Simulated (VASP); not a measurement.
# PbS (Cmc2_1) in VASP: optics panel with PBE

Aim: the optics panel of PbS with PBE.

All numbers are computed with VASP 6.6.1; they aren't measurements. Logs are shortened: lines on timing, memory, paths and dates and some standing lists are left out, and cuts for length are marked.

### Step 1. The crystal as given

Symmetry: Cmc2_1, No. 36, orthorhombic system. The conventional cell has a = 4.114 Å, b = 7.132 Å, c = 7.560 Å, α = 90.00°, β = 90.00°, γ = 90.00°. Pb (site symmetry m) has 6 S at 2.84 to 3.26 Å as nearest neighbours. Around S (site symmetry m) lie 6 Pb at 2.84 to 3.26 Å.

The cell comes from a database or a generator and needn't be the stable form of this composition.

### Step 2. Optics panel, PBE

The input, POSCAR:

```
PbS
1.0
    2.0569418400     -3.5658292650      0.0000000000
    2.0569418400      3.5658292650      0.0000000000
    0.0000000000      0.0000000000      7.5599447400
Pb S
2 2
Direct
    0.9989683400      0.0010316600      0.0132681900
    0.0010316600      0.9989683400      0.5132681900
    0.3328545200      0.6671454800      0.8075318100
    0.6671454800      0.3328545200      0.3075318100
```

The input, INCAR.step1:

```
SYSTEM = PbS
PREC = Accurate
ENCUT = 300
ISMEAR = 0
SIGMA = 0.02
EDIFF = 1E-8
LASPH = .TRUE.
KPAR = 4
LWAVE = .FALSE.
LCHARG = .FALSE.
LEPSILON = .TRUE.
```

The input, INCAR.step2:

```
SYSTEM = PbS
PREC = Accurate
ENCUT = 300
ISMEAR = 0
SIGMA = 0.02
EDIFF = 1E-8
LASPH = .TRUE.
KPAR = 4
LWAVE = .TRUE.
LCHARG = .FALSE.
NBANDS = 68
```

The input, INCAR.step3:

```
SYSTEM = PbS
PREC = Accurate
ENCUT = 300
ISMEAR = 0
SIGMA = 0.02
EDIFF = 1E-7
LASPH = .TRUE.
KPAR = 4
LWAVE = .FALSE.
LCHARG = .FALSE.
LOPTICS = .TRUE.
NBANDS = 68
NEDOS = 2000
CSHIFT = 0.1
ALGO = None
NELM = 1
ISTART = 1
```

The input, INCAR.step4:

```
SYSTEM = PbS
PREC = Accurate
ENCUT = 300
ISMEAR = 0
SIGMA = 0.02
EDIFF = 1E-7
LASPH = .TRUE.
KPAR = 4
LWAVE = .FALSE.
LCHARG = .FALSE.
LOPTICS = .TRUE.
NBANDS = 68
NEDOS = 2000
CSHIFT = 0.1
ALGO = None
NELM = 1
ISTART = 1
LNABLA = .TRUE.
```

The input, INCAR.step5:

```
SYSTEM = PbS
PREC = Accurate
ENCUT = 300
ISMEAR = 0
SIGMA = 0.02
EDIFF = 1E-7
LASPH = .TRUE.
KPAR = 4
LWAVE = .FALSE.
LCHARG = .FALSE.
LOPTICS = .TRUE.
NBANDS = 68
NEDOS = 2000
CSHIFT = 0.1
ALGO = None
NELM = 1
ISTART = 1
LPEAD = .TRUE.
IPEAD = 2
```

The input, INCAR.step6:

```
SYSTEM = PbS
PREC = Accurate
ENCUT = 300
ISMEAR = 0
SIGMA = 0.02
EDIFF = 1E-7
LASPH = .TRUE.
KPAR = 4
LWAVE = .FALSE.
LCHARG = .FALSE.
LOPTICS = .TRUE.
NBANDS = 68
NEDOS = 2000
CSHIFT = 0.1
ALGO = None
NELM = 1
ISTART = 1
LPEAD = .TRUE.
IPEAD = 3
```

The input, INCAR.step7:

```
SYSTEM = PbS
PREC = Accurate
ENCUT = 300
ISMEAR = 0
SIGMA = 0.02
EDIFF = 1E-7
LASPH = .TRUE.
KPAR = 4
LWAVE = .FALSE.
LCHARG = .FALSE.
LOPTICS = .TRUE.
NBANDS = 68
NEDOS = 2000
CSHIFT = 0.1
ALGO = None
NELM = 1
ISTART = 1
LPEAD = .TRUE.
IPEAD = 4
```

The input, INCAR.step8:

```
SYSTEM = PbS
PREC = Accurate
ENCUT = 300
ISMEAR = 0
SIGMA = 0.02
EDIFF = 1E-7
LASPH = .TRUE.
KPAR = 4
LWAVE = .FALSE.
LCHARG = .FALSE.
LOPTICS = .TRUE.
NBANDS = 68
NEDOS = 2000
CSHIFT = 0.3
ALGO = None
NELM = 1
ISTART = 1
```

The input, INCAR.step9:

```
SYSTEM = PbS
PREC = Accurate
ENCUT = 300
ISMEAR = 0
SIGMA = 0.02
EDIFF = 1E-7
LASPH = .TRUE.
KPAR = 4
LWAVE = .FALSE.
LCHARG = .FALSE.
LOPTICS = .TRUE.
NBANDS = 68
NEDOS = 2000
CSHIFT = 0.2
ALGO = None
NELM = 1
ISTART = 1
```

The input, INCAR.step10:

```
SYSTEM = PbS
PREC = Accurate
ENCUT = 300
ISMEAR = 0
SIGMA = 0.02
EDIFF = 1E-7
LASPH = .TRUE.
KPAR = 4
LWAVE = .FALSE.
LCHARG = .FALSE.
LOPTICS = .TRUE.
NBANDS = 68
NEDOS = 2000
CSHIFT = 0.05
ALGO = None
NELM = 1
ISTART = 1
```

The input, INCAR.step11:

```
SYSTEM = PbS
PREC = Accurate
ENCUT = 300
ISMEAR = -5
SIGMA = 0.02
EDIFF = 1E-7
LASPH = .TRUE.
KPAR = 4
LWAVE = .FALSE.
LCHARG = .FALSE.
LOPTICS = .TRUE.
NBANDS = 68
NEDOS = 2000
CSHIFT = 0.1
ALGO = None
NELM = 1
ISTART = 1
```

The input, INCAR.step12:

```
SYSTEM = PbS
PREC = Accurate
ENCUT = 300
ISMEAR = 0
SIGMA = 0.2
EDIFF = 1E-7
LASPH = .TRUE.
KPAR = 4
LWAVE = .FALSE.
LCHARG = .FALSE.
LOPTICS = .TRUE.
NBANDS = 68
NEDOS = 2000
CSHIFT = 0.1
ALGO = None
NELM = 1
ISTART = 1
```

The input, INCAR.step13:

```
SYSTEM = PbS
PREC = Accurate
ENCUT = 300
ISMEAR = 0
SIGMA = 0.02
EDIFF = 1E-7
LASPH = .TRUE.
KPAR = 4
LWAVE = .FALSE.
LCHARG = .FALSE.
LOPTICS = .TRUE.
NBANDS = 68
NEDOS = 2000
CSHIFT = 0.1
ALGO = None
NELM = 1
ISTART = 1
OMEGAMAX = 12
```

The input, INCAR.step14:

```
SYSTEM = PbS
PREC = Accurate
ENCUT = 300
ISMEAR = 0
SIGMA = 0.02
EDIFF = 1E-7
LASPH = .TRUE.
KPAR = 4
LWAVE = .FALSE.
LCHARG = .FALSE.
LOPTICS = .TRUE.
NBANDS = 68
NEDOS = 2000
CSHIFT = 0.1
ALGO = None
NELM = 1
ISTART = 1
OMEGAMAX = 60
```

The input, KPOINTS:

```
k-points
0
Gamma
  6 6 4
```

Potentials or basis: VASP PAW PBE potentials, release 64 (Pb_d, S).

On the command line:

```
cat potpaw_PBE.64/Pb_d/POTCAR potpaw_PBE.64/S/POTCAR > POTCAR
cp INCAR.step1 INCAR
mpirun -np 4 vasp_std > vasp.out
rm WAVECAR CHG
cp INCAR.step2 INCAR
mpirun -np 4 vasp_std > vasp.out
cp INCAR.step3 INCAR
mpirun -np 4 vasp_std > vasp.out
cp INCAR.step4 INCAR
mpirun -np 4 vasp_std > vasp.out
cp INCAR.step5 INCAR
mpirun -np 4 vasp_std > vasp.out
cp INCAR.step6 INCAR
mpirun -np 4 vasp_std > vasp.out
cp INCAR.step7 INCAR
mpirun -np 4 vasp_std > vasp.out
cp INCAR.step8 INCAR
mpirun -np 4 vasp_std > vasp.out
cp INCAR.step9 INCAR
mpirun -np 4 vasp_std > vasp.out
cp INCAR.step10 INCAR
mpirun -np 4 vasp_std > vasp.out
cp INCAR.step11 INCAR
mpirun -np 4 vasp_std > vasp.out
cp INCAR.step12 INCAR
mpirun -np 4 vasp_std > vasp.out
cp INCAR.step13 INCAR
mpirun -np 4 vasp_std > vasp.out
cp INCAR.step14 INCAR
mpirun -np 4 vasp_std > vasp.out
```

OUTCAR:

```text
SYSTEM = PbS
   PREC = Accurate
   ENCUT = 300
   ISMEAR = 0
   EDIFF = 1E-7
   LASPH = .TRUE.

   CSHIFT = 0.1
   NELM = 1
   ISTART = 1

   OMEGAMAX = 60

 ion  position               nearest neighbor table
   1  0.999  0.001  0.013-   3 2.84   3 2.84   3 2.84   4 3.25   4 3.26   4 3.26   2 3.78   2 3.78

   2  0.001  0.999  0.513-   4 2.84   4 2.84   4 2.84   3 3.25   3 3.26   3 3.26   1 3.78   1 3.78

   3  0.333  0.667  0.808-   1 2.84   1 2.84   1 2.84   2 3.25   2 3.26   2 3.26
   4  0.667  0.333  0.308-   2 2.84   2 2.84   2 2.84   1 3.25   1 3.26   1 3.26

  LATTYP: Found a base centered orthorhombic cell.
 ALAT       =     4.1138836800
 B/A-ratio  =     1.7335586236
 C/A-ratio  =     1.8376661394

  Lattice vectors:

 A1 = (   2.0569418400,  -3.5658292650,   0.0000000000)
 A2 = (   2.0569418400,   3.5658292650,   0.0000000000)
 A3 = (   0.0000000000,   0.0000000000,   7.5599447400)

Analysis of symmetry for initial positions (statically):
=====================================================================
 Subroutine PRICEL returns:
 Original cell was already a primitive cell.

 Routine SETGRP: Setting up the symmetry group for a
 base centered orthorhombic supercell.

 Subroutine GETGRP returns: Found  4 space group operations
 (whereof  2 operations were pure point group operations)
 out of a pool of  8 trial point group operations.

The static configuration has the point symmetry C_1h.
 The point group associated with its full space group is C_2v.

Analysis of symmetry for dynamics (positions and initial velocities):
=====================================================================
 Subroutine PRICEL returns:
 Original cell was already a primitive cell.

 Routine SETGRP: Setting up the symmetry group for a
 base centered orthorhombic supercell.

 Subroutine GETGRP returns: Found  4 space group operations
 (whereof  2 operations were pure point group operations)
 out of a pool of  8 trial point group operations.

The dynamic configuration has the point symmetry C_1h.
 The point group associated with its full space group is C_2v.

 Subroutine INISYM returns: Found  4 space group operations
 (whereof  2 operations are pure point group operations),
 and found     1 'primitive' translations

----------------------------------------------------------------------------------------

                                     Primitive cell

  volume of cell :     110.8999

  direct lattice vectors                    reciprocal lattice vectors
     2.056941840 -3.565829265  0.000000000     0.243079308 -0.140219837  0.000000000
     2.056941840  3.565829265  0.000000000     0.243079308  0.140219837  0.000000000
     0.000000000  0.000000000  7.559944740     0.000000000  0.000000000  0.132276099

  length of vectors
     4.116569941  4.116569941  7.559944740     0.280622795  0.280622795  0.132276099

  position of ions in fractional coordinates (direct lattice)
     0.998968340  0.001031660  0.013268190
     0.001031660  0.998968340  0.513268190
     0.332854520  0.667145480  0.807531810
[... 107 lines left out ...]
   GGA     = PE    functional components
   LHFCALC =     F    Hartree Fock is set to
   AEXX    =    0.0000 exact exchange contribution
   IVDW    =     0    specifies the selected vdW correction
   LEPSILON=     F    determine dielectric tensor
   LRPA    =     F    only Hartree local field effects (RPA)

   CSHIFT  =0.1000    complex shift for real part using Kramers Kronig

   OMEGAMAX=  60.0    maximum frequency
 non-spin polarized calculation
 Gauss-broadening in eV      SIGMA  =   0.02
  energy-cutoff  :      300.00
  volume of cell :      110.90
 maximum number of plane-waves:      1324
   NGX = 11   NGY = 11   NGZ = 21

 number of electron      39.9999992 magnetization

 Free energy of the ion-electron system (eV)
  ---------------------------------------------------
  ext. energy  EPLUGINS =         0.00000000
  ---------------------------------------------------
  free energy    TOTEN  =       -17.30621178 eV

  energy without entropy =      -17.30621178  energy(sigma->0) =      -17.30621178

 E-fermi :   5.1931     XC(G=0):  -9.3572

 val. band max:        5.0995879889   @ k =   0.3333   0.3333   0.0000
 cond. band min:       5.6114222941   @ k =   0.5000   0.5000   0.0000
 fundamental gap:      0.5118343052
 Fermi energy:         5.1931286634

 k-point     1 :       0.0000    0.0000    0.0000
  band No.  band energies     occupation
      1     -11.7297      2.00000
      2     -11.6853      2.00000
      3     -11.6850      2.00000
      4     -11.6726      2.00000
      5     -11.6723      2.00000
      6     -11.6486      2.00000
[... 829 lines left out ...]
     31      15.8863      0.00000
     32      16.1483      0.00000

 [... further k-points ...]

 [bands above 32 left out]

------------------------ aborting loop because EDIFF is reached ----------------------------------------

  FORCE on cell =-STRESS in cart. coord.  units (eV):
  Direction    XX          YY          ZZ          XY          YZ          ZX
  --------------------------------------------------------------------------------------
  -------------------------------------------------------------------------------------
  Total        0.3616099      0.3399079      0.2678023      0.0000000      0.0000000      0.0000000
  in kB        5.2241988      4.9106684      3.8689557      0.0000000      0.0000000      0.0000000
  external PRESSURE =       4.6679410 kB  Pullay stress =       0.0000000 kB

 VOLUME and BASIS-vectors are now :
 -----------------------------------------------------------------------------
  energy-cutoff  :      300.00
  volume of cell :      110.90
      direct lattice vectors                 reciprocal lattice vectors
     2.056941840 -3.565829265  0.000000000     0.243079308 -0.140219837  0.000000000
     2.056941840  3.565829265  0.000000000     0.243079308  0.140219837  0.000000000
     0.000000000  0.000000000  7.559944740     0.000000000  0.000000000  0.132276099

 POSITION                                       TOTAL-FORCE (eV/Angst)
 -----------------------------------------------------------------------------------
      2.05694     -3.55847      0.10031         0.000000     -0.006584      0.061665
      2.05694      3.55847      3.88028         0.000000      0.006584      0.061665
      2.05694      1.19202      6.10490         0.000000      0.003623     -0.061665
      2.05694     -1.19202      2.32492         0.000000     -0.003623     -0.061665
 -----------------------------------------------------------------------------------
    total drift:                                0.000000     -0.000000     -0.000193

  FREE ENERGIE OF THE ION-ELECTRON SYSTEM (eV)
  ---------------------------------------------------
  free  energy   TOTEN  =       -17.3062117842 eV

  energy  without entropy=      -17.3062117842  energy(sigma->0) =      -17.30621178

 electrical conductivity sigma (Mega S m-1) (frequency dependency in vasprun.xml)
  --------------------------------------------------------------------------------------
       0.000       0.000       0.000
       0.000       0.000       0.000
       0.000       0.000       0.000

  frequency dependent IMAGINARY DIELECTRIC FUNCTION (independent particle, no local field effects) density-density
     E(ev)      X         Y         Z        XY        YZ        ZX
  --------------------------------------------------------------------------------------------------------------
     0.00000     0.00000     0.00000     0.00000     0.00000     0.00000     0.00000
     0.60030     0.12014     0.12178     0.26329     0.00000     0.00000     0.00000
     1.20060     0.45717     0.48355     3.13075     0.00000     0.00000     0.00000
     1.80090     1.34869     1.36341     3.16976     0.00000     0.00000     0.00000
     2.40120    10.63735    10.63960    15.64061     0.00000     0.00000     0.00000
     3.00150    13.81353    14.10743    15.84063     0.00000     0.00000     0.00000
[... 92 lines left out ...]
    58.82941     0.00058     0.00058     0.00059     0.00000     0.00000     0.00000
    59.42971     0.00056     0.00056     0.00056     0.00000     0.00000     0.00000

  frequency dependent      REAL DIELECTRIC FUNCTION (independent particle, no local field effects) density-density
     E(ev)        X           Y           Z          XY          YZ          ZX
  --------------------------------------------------------------------------------------------------------------
     0.00000    11.23061    11.26703    13.33895     0.00000     0.00000     0.00000
     0.60030    11.56911    11.60971    13.99996     0.00000     0.00000     0.00000
     1.20060    12.91684    12.98485    13.35628     0.00000     0.00000     0.00000
     1.80090    16.08480    16.15598    20.44448     0.00000     0.00000     0.00000
     2.40120    10.41474    10.42235     9.63238     0.00000     0.00000     0.00000
     3.00150    20.29843    20.32116    21.78655     0.00000     0.00000     0.00000
[... 92 lines left out ...]
    58.82941     0.86896     0.86897     0.86805     0.00000     0.00000     0.00000
    59.42971     0.87237     0.87238     0.87150     0.00000     0.00000     0.00000

  frequency dependent IMAGINARY DIELECTRIC FUNCTION (independent particle, no local field effects) current-current
     E(ev)      X         Y         Z        XY        YZ        ZX
  --------------------------------------------------------------------------------------------------------------
     0.00000    68.12872    68.37130    82.14384     0.00000     0.00000     0.00000
     0.60030     3.63855     3.65371     4.58839     0.00000     0.00000     0.00000
     1.20060     2.44015     2.47785     5.15810     0.00000     0.00000     0.00000
     1.80090     3.02174     3.04437     5.32621     0.00000     0.00000     0.00000
     2.40120    11.39062    11.39363    16.32063     0.00000     0.00000     0.00000
     3.00150    15.09082    15.38570    17.21466     0.00000     0.00000     0.00000
[... 92 lines left out ...]
    58.82941     0.00014     0.00014     0.00014     0.00000     0.00000     0.00000
    59.42971     0.00013     0.00013     0.00013     0.00000     0.00000     0.00000

  frequency dependent      REAL DIELECTRIC FUNCTION (independent particle, no local field effects) current-current
     E(ev)        X           Y           Z          XY          YZ          ZX
  --------------------------------------------------------------------------------------------------------------
     0.00000    11.18782    11.22381    13.26118     0.00000     0.00000     0.00000
     0.60030    11.52095    11.56096    13.89659     0.00000     0.00000     0.00000
     1.20060    12.83087    12.89440    12.83198     0.00000     0.00000     0.00000
     1.80090    15.92372    15.99328    20.07784     0.00000     0.00000     0.00000
     2.40120     9.52995     9.53754     8.32275     0.00000     0.00000     0.00000
     3.00150    19.37010    19.37294    20.72551     0.00000     0.00000     0.00000
[... 92 lines left out ...]
    58.82941     0.86899     0.86900     0.86808     0.00000     0.00000     0.00000
    59.42971     0.87240     0.87241     0.87153     0.00000     0.00000     0.00000
```

Wall time 4.1 min (4 MPI ranks of Intel Xeon Platinum 8259CL at 2.50GHz (Skylake/Cascade Lake), shared host); peak memory 0.31 GiB.

Results:

```yaml
Band_gap_on_the_k_mesh: 0.51 eV, indirect (least direct gap 1.14 eV)
```

Caveat: the cutoff is under 1.25 times the usual one of these potentials, so pressure, stress and relaxed cells hold a basis-set (Pulay) error; spin-orbit coupling is left out, which as a rule narrows the gap of such compounds by several tenths of an eV.
